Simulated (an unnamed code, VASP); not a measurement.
# ScAl in two plane-wave programs, part 2 of 2

Aim: how closely do two programs agree when they are given the same cell, functional and k mesh? The cell is taken from a series of runs on this material, whose earlier steps may have relaxed, scaled, displaced or heated it; both programs get it as it stands.

VASP 6.6.1 and the unnamed code.

So far: Starting point; the unnamed code: relaxation of cell and atoms, PBEsol; VASP: relaxation of cell and atoms, PBEsol; Differences.

## 5. VASP: zone-centre phonons, PBEsol

Level of this step: PBEsol; plane waves and PAW (Sc_sv, Al) (VASP).

Second derivatives magnify differences that forces hide, and they need a tight electronic threshold.

Contents of INCAR:

```
SYSTEM = ScAl
PREC = Accurate
ENCUT = 500
EDIFF = 1E-08
NELM = 120
ISMEAR = 1
SIGMA = 0.2
LREAL = .FALSE.
ALGO = Normal
GGA = PS
NBANDS = 13
LASPH = .TRUE.
LORBIT = 11
LWAVE = .FALSE.
LCHARG = .FALSE.
ISIF = 2
IBRION = 8
GGA_COMPAT = .FALSE.
KPAR = 2
```

Contents of POSCAR:

```
ScAl
1.0
    3.3444484184      0.0000000000      0.0000000000
    0.0000000000      3.3444484184      0.0000000000
    0.0000000000      0.0000000000      3.3444484184
Sc Al
1 1
Direct
    0.5000000000      0.5000000000      0.5000000000
    1.0000000000      1.0000000000      1.0000000000
```

Contents of KPOINTS:

```
Automatic mesh
0
Gamma
12 12 12
0 0 0
```

Potentials, in the order of the species: Sc_sv and Al (PBE family, release 64).

Command:

```sh
$ mpirun -np 2 vasp_std
```

Numbers of over 12 decimals in the logs are rounded to 6 here.

The program printed:

```text
[banner, memory and clock lines left out]
running    2 mpi-ranks, on    1 nodes
[...]
[... a notice as in an earlier step ...]

 LDA part: xc-table for (Slater+PW92), standard interpolation
 POSCAR, INCAR and KPOINTS ok, starting setup
[...]
entering main loop
       N       E                     dE             d eps       ncg     rms          rms(c)
DAV:   1     0.126645974658E+03    0.12665E+03   -0.65647E+03  2224   0.986E+02
DAV:   2    -0.944709122122E+01   -0.13609E+03   -0.13269E+03  2245   0.341E+02
DAV:   3    -0.127275663939E+02   -0.32805E+01   -0.31748E+01  3316   0.668E+01
DAV:   4    -0.127969962366E+02   -0.69430E-01   -0.69372E-01  2780   0.788E+00
[...]
DAV:  12    -0.116225415632E+02    0.54761E-06   -0.20278E-06  3361   0.228E-02    0.192E-03
DAV:  13    -0.116225415454E+02    0.17775E-07   -0.29188E-08  3071   0.199E-03    0.517E-04
DAV:  14    -0.116225415365E+02    0.89001E-08   -0.67747E-10  1272   0.261E-04
   1 F= -.11622542E+02 E0= -.11622815E+02  d E =0.819694E-03
[...]
RMM:  13    -0.749325988034E+00   -0.37268E-07   -0.15460E-08  9791   0.106E-04    0.466E-06
RMM:  14    -0.749325914616E+00    0.73418E-07   -0.11197E-08  9447   0.543E-05    0.107E-06
RMM:  15    -0.749325914857E+00   -0.24128E-09   -0.68134E-09  8209   0.339E-05    0.169E-06
 first order change of Fermi-energy   0.80549E-03
 force on displaced ion       1 direction 1 :  -5.260  -0.000   0.000
 Linear response progress:
  Degree of freedom:   2/  2
       N       E                     dE             d eps       ncg     rms          rms(c)
RMM:   1    -0.603836147291E-02   -0.60384E-02    0.32549E-03 10265   0.138E+00
RMM:   2    -0.604131008924E-02   -0.29486E-05   -0.32593E-04  7310   0.215E-01    0.503E-02
RMM:   3    -0.609972531867E-02   -0.58415E-04   -0.21869E-04  9009   0.915E-02    0.251E-02
RMM:   4    -0.621093137950E-02   -0.11121E-03   -0.46240E-05  8697   0.545E-02    0.734E-03
[...]
RMM:   9    -0.622558100386E-02   -0.72880E-07   -0.10985E-09  9408   0.236E-04    0.774E-06
RMM:  10    -0.622557096697E-02    0.10037E-07   -0.15223E-10  9251   0.869E-05    0.375E-05
RMM:  11    -0.622557103544E-02   -0.68467E-10   -0.26113E-11  9351   0.356E-05    0.102E-05
 first order change of Fermi-energy   0.50464E-04
 force on displaced ion       2 direction 1 :  -5.259  -0.000   0.000
 Linear response finished
```

From OUTCAR (step 5):

```text
  Total        0.0264286      0.0264286      0.0264286      0.0000000     -0.0000000     -0.0000000
  in kB        1.1319086      1.1319086      1.1319086      0.0000000     -0.0000000     -0.0000000
  external PRESSURE =       1.1319086 kB  Pullay stress =       0.0000000 kB

 POSITION                                       TOTAL-FORCE (eV/Angst)
 -----------------------------------------------------------------------------------
      1.67222      1.67222      1.67222         0.000000      0.000000      0.000000
      0.00000      0.00000      0.00000         0.000000      0.000000      0.000000
 -----------------------------------------------------------------------------------
    total drift:                                0.000000     -0.000000     -0.000000

[... 1 part as in an earlier step ...]

[... 1 further part left out ...]
```

## 6. The unnamed code: zone-centre phonons, PBEsol

The same cell, functional, mesh and smearing now go to the unnamed code, which takes its cutoff from its data sets.

The cell is taken from a series of runs on this material, whose earlier steps may have relaxed, scaled, displaced or heated it; both programs get it as it stands.

Contents of input.yaml:

```yaml
crystal:
  lattice:
    - [3.3444484184, 0.0, 0.0]
    - [0.0, 3.3444484184, 0.0]
    - [0.0, 0.0, 3.3444484184]
  atoms:
    - { symbol: Sc, position: [0.5, 0.5, 0.5] }
    - { symbol: Al, position: [0.0, 0.0, 0.0] }
kpoints:
  mp_grid: { grid: [12, 12, 12] }
hamiltonian:
  xc: pbesol
  pseudopotentials: { kind: paw, paw: { folder: soft_1 }, xc_functional: pbe }
scf:
  occupations: { method: methfessel_paxton, width: 0.2 }
output:
  eigenvalues: true
phonons:
  method: dfpt
```

Command:

```sh
$ dft run input.yaml --threads 4 --pin off --max-ram 10240MiB --backend cpu --events-out ev --progress --plain --runs-dir out
```

The program printed:

```text
[...]
Crystal: 2 atoms, lattice volume = 37.409 Å³
Basis set: ecut = 420 eV, 739 PW (Γ), exchange–correlation on 48×48×48 points (8 copies of the dense FFT grid, shifted against one another)
Bands: 11, of which v1, the nominal top of the filled ones, is band 7 counted from 1 (6 counted from 0)
Symmetry: 48 space group operations
k-points: 196 of 1728 (irreducible under 8 space group operations, time reversal used)
[...]
k mesh reduced under 8 symmetry operations, with k and −k counted as one. Each operation leaves every solved perturbation unchanged. A smaller set is not used because it would not reduce the number of displacements times k-points to solve
  ASR residual: 1.711e-5 → 0.000e0 eV/Å²; symmetrization residual: 2.087e-6 eV/Å²
  ASR residual per site (eV/Å²): 1.71e-5 1.66e-5
  Γ frequencies (cm⁻¹): 0.00 0.00 0.00 290.50 290.50 290.50
  non-analytic LO–TO correction: not included (Born effective charges unavailable; polar crystals: no LO–TO splitting at Γ)
[key lines of the parts left out:]
SCF converged after 8 iterations
Free energy (F): -2636.852402 eV
Fermi energy:    9.699616 eV
```

Run time: 5.3 s. Hardware: 4 threads of Arm Neoverse V2, shared host; peak memory 0.54 GiB.

## 7. Comparison

Both answers:

| quantity | unnamed code | VASP | difference |
| --- | --- | --- | --- |
| optical mode 1 to 3 (cm⁻¹) | 290.5 | 291.2 | -0.26 % |

Modes are paired by rising frequency, not by their patterns, so a pair may set unlike modes beside each other; they are those without the splitting of longitudinal modes.

## 8. Outcome

| Item | Value |
| --- | --- |
| difference in volume (relaxation of cell and atoms, PBEsol) | -0.13 % |
| r.m.s. difference of the optical zone-centre modes, each program's sorted by frequency (zone-centre phonons, PBEsol) | 0.74 cm⁻¹ |

**Reading.** The difference in volume is -0.13 % (relaxation of cell and atoms, PBEsol), within the 1.2 % picked in this series as the mark of a large difference, as far as the stopping tolerances let one tell. 1 further pair of this series is not shown here. Such differences can come from data sets, numerical settings and the points named under the comparisons, not from the functional's error against experiment.

[Lines on the potential files, build, host, timing and source positions are cut from VASP's logs without a mark.]

[Logs are printed without paths, hosts, clocks, repeated set-up lines and the standing remarks that a program may print on its own settings, such as how far it seeks lower states.]

[Hosts, paths, dates, database ids (printed as entryN), source tags and the programs' standing remarks are cut or masked in the printed files.]

[VASP runs that did not converge can be left out without a line of their own.]
